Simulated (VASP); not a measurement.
# AlAs: input slips in a phonon run and what they do

Aim: see how common mistakes in a phonon run show up, on AlAs. The starting structure is a measured crystal structure from the Crystallography Open Database.

Program: VASP 6.6.1. Level of theory: Kohn-Sham DFT with plane waves and PAW; LDA. Results are calculated unless marked as measured.

## (1) Starting point

It takes space group F-43m (No. 216, cubic). Conventional cell: a = 5.661 Å, b = 5.661 Å, c = 5.661 Å, α = 90.00°, β = 90.00°, γ = 90.00°. Nearest to As lie 4 Al at 2.45 Å. Al has 4 As at 2.45 Å nearest. Farther neighbours are not listed.

Coordinates:

```
As Al
1.0
     0.00000    2.83040    2.83040
     2.83040    0.00000    2.83040
     2.83040    2.83040    0.00000
As Al
1 1
Direct
  0.75000 0.75000 0.75000
  0.00000 0.00000 0.00000
```

## (2) Reference modes

The cell comes from a relaxation at this level, not shown (44.79 Å³).

INCAR reads:

```
SYSTEM = AlAs
PREC = Accurate
ENCUT = 450
EDIFF = 1E-08
NELM = 100
ISMEAR = 0
SIGMA = 0.03
LREAL = .FALSE.
ALGO = Normal
GGA = CA
NBANDS = 10
LORBIT = 11
LWAVE = .FALSE.
LCHARG = .FALSE.
KPAR = 8
IBRION = 8
LEPSILON = .TRUE.
LPEAD = .TRUE.
ISIF = 2
```

POSCAR reads:

```
AlAs
1.0
    0.0000000000      2.8188019897      2.8188019897
    2.8188019897      0.0000000000      2.8188019897
    2.8188019897      2.8188019897      0.0000000000
As Al
1 1
Direct
    0.7500000000      0.7500000000      0.7500000000
    0.0000000000      0.0000000000      0.0000000000
```

KPOINTS reads:

```
Automatic mesh
0
Gamma
10 10 10
0 0 0
```

Potentials, in the order of the species: As and Al (LDA family, release 64).

Started as:

```bash
mpirun -np 8 vasp_std
```

Log:

```text
[banner, memory and clock lines left out]
running    8 mpi-ranks, on    1 nodes
 distrk:  each k-point on    1 cores,    8 groups
 distr:  one band on    1 cores,    1 groups

 POSCAR found type information on POSCAR AsAl
 POSCAR found :  2 types and       2 ions
|                                                                             |
|           W    W    AA    RRRRR   N    N  II  N    N   GGGG   !!!           |
|           W    W   A  A   R    R  NN   N  II  NN   N  G    G  !!!           |
|           W    W  A    A  R    R  N N  N  II  N N  N  G       !!!           |
|           W WW W  AAAAAA  RRRRR   N  N N  II  N  N N  G  GGG   !            |
|           WW  WW  A    A  R   R   N   NN  II  N   NN  G    G                |
|           W    W  A    A  R    R  N    N  II  N    N   GGGG   !!!           |
|                                                                             |
|     For optimal performance we recommend to set                             |
|       NCORE = 2 up to number-of-cores-per-socket                            |
|     NCORE specifies how many cores store one orbital (NPAR=cpu/NCORE).      |
|     This setting can greatly improve the performance of VASP for DFT.       |
|     The default, NCORE=1 might be grossly inefficient on modern             |
|     multi-core architectures or massively parallel machines. Do your        |
|     Unfortunately you need to use the default for GW and RPA                |
|     calculations (for HF NCORE is supported but not extensively tested      |
|     yet).                                                                   |
|                                                                             |

 LDA part: xc-table for (Slater(with rela. corr.)+CA(PZ))
 , standard interpolation
 POSCAR, INCAR and KPOINTS ok, starting setup
 FFT: planning ... GRIDC
 FFT: planning ... GRID_SOFT
 FFT: planning ... GRID
 WAVECAR not read
 entering main loop
       N       E                     dE             d eps       ncg     rms          rms(c)
DAV:   1     0.108436817935E+02    0.10844E+02   -0.28427E+03   964   0.530E+02
DAV:   2    -0.100308625911E+02   -0.20875E+02   -0.20063E+02  1194   0.878E+01
DAV:   3    -0.108302326997E+02   -0.79937E+00   -0.79862E+00  1202   0.176E+01
DAV:   4    -0.108352997596E+02   -0.50671E-02   -0.50667E-02  1118   0.165E+00
DAV:   5    -0.108353549124E+02   -0.55153E-04   -0.55152E-04  1146   0.162E-01    0.340E+00
DAV:   6    -0.105768774231E+02    0.25848E+00   -0.42699E-01  1006   0.253E+00    0.192E+00
DAV:   7    -0.105192765816E+02    0.57601E-01   -0.19284E-01  1128   0.180E+00    0.666E-01
DAV:   8    -0.105157133846E+02    0.35632E-02   -0.13598E-02  1000   0.572E-01    0.913E-02
DAV:   9    -0.105156747159E+02    0.38669E-04   -0.74836E-04  1052   0.149E-01    0.418E-02
DAV:  10    -0.105156863310E+02   -0.11615E-04   -0.35916E-05  1050   0.326E-02    0.108E-02
DAV:  11    -0.105156875605E+02   -0.12296E-05   -0.25283E-06  1134   0.946E-03    0.620E-03
DAV:  12    -0.105156872161E+02    0.34449E-06   -0.15298E-06  1022   0.503E-03    0.129E-03
DAV:  13    -0.105156872194E+02   -0.33780E-08   -0.41376E-08  1098   0.136E-03
   1 F= -.10515687E+02 E0= -.10515687E+02  d E =-.522969E-15
 Linear response reoptimize wavefunctions to high precision
DAV:   1    -0.105156872178E+02    0.16763E-08   -0.50790E-09  1022   0.329E-04
DAV:   2    -0.105156872178E+02    0.18190E-11   -0.89931E-11   542   0.693E-05
 Linear response to external field (no local field effect), progress :
  Direction:   1
       N       E                     dE             d eps       ncg     rms          rms(c)
RMM:   1    -0.135026762830E+01   -0.13503E+01   -0.58336E+00   546   0.351E+00
RMM:   2    -0.138185059551E+01   -0.31583E-01   -0.15317E-02   564   0.640E-01
RMM:   3    -0.138197016852E+01   -0.11957E-03   -0.18899E-04   564   0.719E-02
RMM:   4    -0.138197120258E+01   -0.10341E-05   -0.40569E-06   564   0.108E-02
RMM:   5    -0.138197123008E+01   -0.27499E-07   -0.14963E-07   563   0.194E-03
RMM:   6    -0.138197122855E+01    0.15330E-08   -0.42082E-09   538   0.358E-04
 change of polarisation eV/A/(eV/A) component  1 :     2.764     1.548     0.299
 dielectric tensor                  component  1 :    12.165     6.254     1.206
 Linear response to external field (no local field effect), progress :
  Direction:   2
       N       E                     dE             d eps       ncg     rms          rms(c)
RMM:   1    -0.141160157750E+01   -0.14116E+01   -0.60898E+00   556   0.358E+00
RMM:   2    -0.144429703581E+01   -0.32695E-01   -0.18066E-02   564   0.676E-01
RMM:   3    -0.144443949282E+01   -0.14246E-03   -0.20524E-04   564   0.754E-02
RMM:   4    -0.144444053157E+01   -0.10388E-05   -0.44940E-06   564   0.111E-02
RMM:   5    -0.144444055146E+01   -0.19885E-07   -0.15855E-07   563   0.199E-03
RMM:   6    -0.144444055032E+01    0.11327E-08   -0.67362E-09   531   0.366E-04
 change of polarisation eV/A/(eV/A) component  2 :     1.548     2.889    -0.378
 dielectric tensor                  component  2 :     6.253    12.670    -1.525
 Linear response to external field (no local field effect), progress :
  Direction:   3
       N       E                     dE             d eps       ncg     rms          rms(c)
RMM:   1    -0.554352477676E+00   -0.55435E+00   -0.21200E+00   549   0.249E+00
[...]
Linear response to external field, progress :
  Direction:   1
       N       E                     dE             d eps       ncg     rms          rms(c)
RMM:   1    -0.110571249250E+01   -0.11057E+01   -0.46842E+00  1946   0.319E+00
RMM:   2    -0.113256274800E+01   -0.26850E-01   -0.13357E-02  2052   0.589E-01    0.147E+00
RMM:   3    -0.107839071230E+01    0.54172E-01   -0.35996E-02  5136   0.826E-01    0.806E-01
RMM:   4    -0.110816296094E+01   -0.29772E-01   -0.35731E-02  7163   0.862E-01    0.144E-01
RMM:   5    -0.112012847918E+01   -0.11966E-01   -0.10249E-03  5398   0.191E-01    0.187E-02
RMM:   6    -0.112067093902E+01   -0.54246E-03   -0.28489E-05  6702   0.303E-02    0.109E-02
RMM:   7    -0.112102552133E+01   -0.35458E-03   -0.17505E-06  5963   0.845E-03    0.807E-04
RMM:   8    -0.112102548123E+01    0.40096E-07   -0.45011E-08  6613   0.101E-03    0.405E-04
RMM:   9    -0.112102727862E+01   -0.17974E-05    0.12503E-08  6446   0.323E-04    0.338E-05
RMM:  10    -0.112102770599E+01   -0.42737E-06    0.61532E-08  5464   0.632E-05    0.121E-05
RMM:  11    -0.112102763750E+01    0.68493E-07   -0.12630E-08  4732   0.498E-05    0.247E-06
 change of polarisation eV/A/(eV/A) component  1 :     2.082     0.599     0.348
 dielectric tensor                  component  1 :     9.410     2.421     1.406
 Linear response to external field, progress :
  Direction:   2
       N       E                     dE             d eps       ncg     rms          rms(c)
RMM:   1    -0.110565198839E+01   -0.11057E+01   -0.46836E+00  1946   0.319E+00
RMM:   2    -0.113256406707E+01   -0.26912E-01   -0.13352E-02  2052   0.589E-01    0.147E+00
RMM:   3    -0.107839287835E+01    0.54171E-01   -0.35974E-02  5136   0.826E-01    0.806E-01
RMM:   4    -0.110816617996E+01   -0.29773E-01   -0.35728E-02  7161   0.862E-01    0.144E-01
RMM:   5    -0.112012724552E+01   -0.11961E-01   -0.10264E-03  5398   0.191E-01    0.187E-02
RMM:   6    -0.112067133232E+01   -0.54409E-03   -0.28763E-05  6700   0.303E-02    0.109E-02
RMM:   7    -0.112102573415E+01   -0.35440E-03   -0.17774E-06  5964   0.845E-03    0.806E-04
RMM:   8    -0.112102564691E+01    0.87244E-07   -0.59787E-08  6613   0.101E-03    0.405E-04
RMM:   9    -0.112102697860E+01   -0.13317E-05   -0.23737E-08  6448   0.322E-04    0.349E-05
RMM:  10    -0.112102795534E+01   -0.97674E-06   -0.55679E-08  5482   0.635E-05    0.120E-05
RMM:  11    -0.112102755820E+01    0.39714E-06   -0.13036E-08  4713   0.496E-05    0.260E-06
 change of polarisation eV/A/(eV/A) component  2 :     0.528     2.082     0.345
 dielectric tensor                  component  2 :     2.133     9.410     1.393
 Linear response to external field, progress :
  Direction:   3
       N       E                     dE             d eps       ncg     rms          rms(c)
RMM:   1    -0.110563717380E+01   -0.11056E+01   -0.46835E+00  1946   0.319E+00
RMM:   2    -0.113256315025E+01   -0.26926E-01   -0.13357E-02  2052   0.589E-01    0.147E+00
RMM:   3    -0.107839101344E+01    0.54172E-01   -0.35997E-02  5136   0.826E-01    0.806E-01
RMM:   4    -0.110816328296E+01   -0.29772E-01   -0.35733E-02  7164   0.862E-01    0.144E-01
RMM:   5    -0.112012806105E+01   -0.11965E-01   -0.10252E-03  5398   0.191E-01    0.187E-02
RMM:   6    -0.112067061797E+01   -0.54256E-03   -0.28530E-05  6701   0.303E-02    0.109E-02
RMM:   7    -0.112102559164E+01   -0.35497E-03   -0.17490E-06  5963   0.845E-03    0.807E-04
RMM:   8    -0.112102557752E+01    0.14117E-07   -0.41852E-08  6614   0.101E-03    0.405E-04
RMM:   9    -0.112102743607E+01   -0.18585E-05    0.34440E-08  6447   0.323E-04    0.347E-05
RMM:  10    -0.112102821033E+01   -0.77426E-06    0.12840E-07  5480   0.635E-05    0.120E-05
RMM:  11    -0.112102771256E+01    0.49777E-06   -0.72659E-08  4711   0.495E-05    0.259E-06
 change of polarisation eV/A/(eV/A) component  3 :     0.433     0.514     2.082
 dielectric tensor                  component  3 :     1.749     2.078     9.410
 Linear response DOF=           2
 Linear response progress:
  Degree of freedom:   1/  2
       N       E                     dE             d eps       ncg     rms          rms(c)
RMM:   1    -0.459086118579E-01   -0.45909E-01    0.85950E-02  7780   0.118E+00
RMM:   2    -0.461087124288E-01   -0.20010E-03   -0.10321E-03  5450   0.198E-01    0.879E-02
RMM:   3    -0.462413843282E-01   -0.13267E-03   -0.10725E-04  5603   0.438E-02    0.497E-02
RMM:   4    -0.466077606655E-01   -0.36638E-03   -0.87192E-05  5538   0.389E-02    0.635E-03
RMM:   5    -0.465992102407E-01    0.85504E-05   -0.65639E-06  5759   0.766E-03    0.218E-03
RMM:   6    -0.465938016405E-01    0.54086E-05   -0.11239E-07  5950   0.110E-03    0.128E-03
RMM:   7    -0.465907647074E-01    0.30369E-05   -0.79641E-08  5904   0.365E-04    0.182E-04
RMM:   8    -0.465906319162E-01    0.13279E-06   -0.26178E-08  6055   0.882E-05    0.186E-05
RMM:   9    -0.465906797853E-01   -0.47869E-07    0.28680E-08  6061   0.302E-05    0.312E-06
RMM:  10    -0.465906846528E-01   -0.48675E-08    0.41607E-08  6223   0.173E-05    0.216E-06
 first order change of Fermi-energy   0.32955E-01
 force on displaced ion       1 direction 1 :  -9.397  -0.000  -0.000
 Born effective charge ion    1 direction 1 :  -2.127   0.000   0.000
 Linear response progress:
  Degree of freedom:   2/  2
       N       E                     dE             d eps       ncg     rms          rms(c)
RMM:   1    -0.701578983250E-02   -0.70158E-02    0.93674E-04  7931   0.538E-01
RMM:   2    -0.592896997733E-02    0.10868E-02   -0.56165E-04  5328   0.132E-01    0.494E-02
RMM:   3    -0.585916514682E-02    0.69805E-04   -0.34442E-06  5645   0.243E-02    0.300E-02
RMM:   4    -0.582804153276E-02    0.31124E-04   -0.16128E-05  5541   0.203E-02    0.219E-03
RMM:   5    -0.582000777021E-02    0.80338E-05   -0.48510E-07  5799   0.288E-03    0.671E-04
RMM:   6    -0.581733782423E-02    0.26699E-05   -0.18614E-07  5783   0.836E-04    0.225E-04
RMM:   7    -0.581694217368E-02    0.39565E-06   -0.31898E-07  5834   0.220E-04    0.414E-05
RMM:   8    -0.581686871237E-02    0.73461E-07   -0.31485E-08  5937   0.409E-05    0.170E-05
RMM:   9    -0.581688718646E-02   -0.18474E-07   -0.13394E-08  6023   0.202E-05    0.247E-06
RMM:  10    -0.581689343461E-02   -0.62481E-08    0.79405E-09  5928   0.104E-05    0.712E-07
 first order change of Fermi-energy  -0.32672E-01
 force on displaced ion       2 direction 1 :  -9.401   0.000   0.000
 Born effective charge ion    2 direction 1 :   2.125   0.000   0.000
 Born effective charges drift removed
 Linear response finished
```

Elapsed: 77 s, on 8 MPI ranks of Intel Xeon Platinum 8259CL at 2.50GHz (Skylake/Cascade Lake), shared host; peak memory 2.9 GiB.

Lines that name or quote the potential files are left out of all logs, and their timing lines are given in words.

OUTCAR, selected parts (step 2):

```text
ion  position               nearest neighbor table
   1  0.750  0.750  0.750-   2 2.44   2 2.44   2 2.44   2 2.44
   2  0.000  0.000  0.000-   1 2.44   1 2.44   1 2.44   1 2.44

  LATTYP: Found a face centered cubic cell.
 ALAT       =     5.6376039794

 Subroutine GETGRP returns: Found 24 space group operations
 (whereof 24 operations were pure point group operations)

The static configuration has the point symmetry T_d .

 Found     47 irreducible k-points:

   k-points           NKPTS =     47   k-points in BZ     NKDIM =     47   number of bands    NBANDS=     10

   dimension x,y,z NGX =    28 NGY =   28 NGZ =   28
   dimension x,y,z NGXF=    56 NGYF=   56 NGZF=   56

   ENCUT  =  450.0 eV  33.07 Ry    5.75 a.u.   6.90  6.90  6.90*2*pi/ulx,y,z

   NELECT =       8.0000    total number of electrons

 k-points in reciprocal lattice and weights: Automatic mesh
   0.00000000  0.00000000  0.00000000       0.001
   0.10000000  0.00000000  0.00000000       0.008
   0.20000000  0.00000000  0.00000000       0.008
   0.30000000  0.00000000  0.00000000       0.008
   0.40000000  0.00000000  0.00000000       0.008
   0.50000000  0.00000000  0.00000000       0.004
   0.10000000  0.10000000  0.00000000       0.006
   0.20000000  0.10000000  0.00000000       0.024
   0.30000000  0.10000000  0.00000000       0.024
[...]
-0.30000000  0.40000000  0.20000000       0.024
  -0.30000000  0.50000000  0.20000000       0.012

 average (electrostatic) potential at core
       1 -52.8951       2 -74.2544

  Total       -0.0008458     -0.0008458     -0.0008458      0.0000000      0.0000000      0.0000000
  in kB       -0.0302533     -0.0302533     -0.0302533      0.0000000      0.0000000      0.0000000
  external PRESSURE =      -0.0302533 kB  Pullay stress =       0.0000000 kB

  energy-cutoff  :      450.00
  volume of cell :       44.79
      direct lattice vectors                 reciprocal lattice vectors
     0.000000000  2.818801990  2.818801990    -0.177380320  0.177380320  0.177380320
     2.818801990  0.000000000  2.818801990     0.177380320 -0.177380320  0.177380320
     2.818801990  2.818801990  0.000000000     0.177380320  0.177380320 -0.177380320

 POSITION                                       TOTAL-FORCE (eV/Angst)
 -----------------------------------------------------------------------------------
      4.22820      4.22820      4.22820         0.000000      0.000000      0.000000
      0.00000      0.00000      0.00000        -0.000000     -0.000000     -0.000000
 -----------------------------------------------------------------------------------
    total drift:                               -0.000000     -0.000000     -0.000000

 MACROSCOPIC STATIC DIELECTRIC TENSOR (including local field effects in DFT)
 ------------------------------------------------------
           9.409748     0.000000    -0.000000
          -0.000000     9.409748     0.000000
           0.000000     0.000000     9.409748
 ------------------------------------------------------

 PIEZOELECTRIC TENSOR (including local field effects)  for field in x, y, z        (C/m^2)
          XX          YY          ZZ          XY          YZ          ZX
  --------------------------------------------------------------------------------
  x    -0.00000    -0.00000    -0.00000     0.00000     0.65985     0.00000
  y     0.00000     0.00000     0.00000     0.00000     0.00000     0.65985
  z    -0.00000    -0.00000    -0.00000     0.65985     0.00000     0.00000

 BORN EFFECTIVE CHARGES (including local field effects) (in |e|, cummulative output)
 ---------------------------------------------------------------------------------
 ion    1
    1    -2.12772    -0.00000     0.00000
    2     0.00000    -2.12772    -0.00000
    3     0.00000    -0.00000    -2.12772
 ion    2
    1     2.12772     0.00000     0.00000
    2    -0.00000     2.12772     0.00000
    3    -0.00000     0.00000     2.12772

 Eigenvectors and eigenvalues of the dynamical matrix
 ----------------------------------------------------

   1 f  =   10.761545 THz    67.616780 2PiTHz  358.966493 cm-1    44.506153 meV
             X         Y         Z           dx          dy          dz
      4.228203  4.228203  4.228203     0.027606    0.469449    0.208658
      0.000000  0.000000  0.000000    -0.046012   -0.782462   -0.347784

   2 f  =   10.761545 THz    67.616780 2PiTHz  358.966493 cm-1    44.506153 meV
             X         Y         Z           dx          dy          dz
      4.228203  4.228203  4.228203     0.018649    0.207905   -0.470223
      0.000000  0.000000  0.000000    -0.031084   -0.346530    0.783753

   3 f  =   10.761545 THz    67.616780 2PiTHz  358.966493 cm-1    44.506153 meV
             X         Y         Z           dx          dy          dz
      4.228203  4.228203  4.228203    -0.513393    0.032795   -0.005861
      0.000000  0.000000  0.000000     0.855707   -0.054662    0.009769

   4 f/i=    0.001087 THz     0.006830 2PiTHz    0.036259 cm-1     0.004495 meV
             X         Y         Z           dx          dy          dz
      4.228203  4.228203  4.228203     0.847086    0.130663    0.026288
      0.000000  0.000000  0.000000     0.508220    0.078393    0.015772

   5 f/i=    0.001087 THz     0.006830 2PiTHz    0.036259 cm-1     0.004495 meV
             X         Y         Z           dx          dy          dz
      4.228203  4.228203  4.228203    -0.035063    0.055298    0.855003
      0.000000  0.000000  0.000000    -0.021037    0.033177    0.512971

   6 f/i=    0.001087 THz     0.006830 2PiTHz    0.036259 cm-1     0.004495 meV
             X         Y         Z           dx          dy          dz
      4.228203  4.228203  4.228203     0.128586   -0.845687    0.059969
      0.000000  0.000000  0.000000     0.077147   -0.507382    0.035979

 MACROSCOPIC STATIC DIELECTRIC TENSOR IONIC CONTRIBUTION
 ------------------------------------------------------
           1.945756     0.000000    -0.000000
           0.000000     1.945756     0.000000
          -0.000000     0.000000     1.945756
 ------------------------------------------------------

 ELASTIC MODULI CONTR FROM IONIC RELAXATION (kBar)
 Direction    XX          YY          ZZ          XY          YZ          ZX
 --------------------------------------------------------------------------------
 XX          -0.0000      0.0000     -0.0000     -0.0000      0.0000     -0.0000
 YY           0.0000     -0.0000      0.0000     -0.0000     -0.0000      0.0000
 ZZ          -0.0000      0.0000     -0.0000      0.0000     -0.0000     -0.0000
 XY          -0.0000     -0.0000      0.0000   -237.3553      0.0000      0.0000
 YZ           0.0000     -0.0000     -0.0000      0.0000   -237.3553      0.0000
 ZX          -0.0000      0.0000     -0.0000      0.0000      0.0000   -237.3553
 --------------------------------------------------------------------------------

 PIEZOELECTRIC TENSOR IONIC CONTR  for field in x, y, z        (C/m^2)
          XX          YY          ZZ          XY          YZ          ZX
  --------------------------------------------------------------------------------
  x     0.00000    -0.00000    -0.00000     0.00000    -0.63946    -0.00000
  y    -0.00000     0.00000    -0.00000    -0.00000     0.00000    -0.63946
  z    -0.00000    -0.00000     0.00000    -0.63946     0.00000    -0.00000
```

Energies printed during the response cycles are not total energies of the cell.

Reference: the zone-centre mode is T2 359.0 cm⁻¹.

(Continued in part 2 of 3.)

[Lines on the potential files, build, host, timing and source positions are cut from VASP's logs without a mark.]

[Logs are printed without paths, hosts, clocks, repeated set-up lines and the standing remarks that a program may print on its own settings, such as how far it seeks lower states.]

[Hosts, paths, dates, database ids (printed as entryN), source tags and the programs' standing remarks are cut or masked in the printed files.]
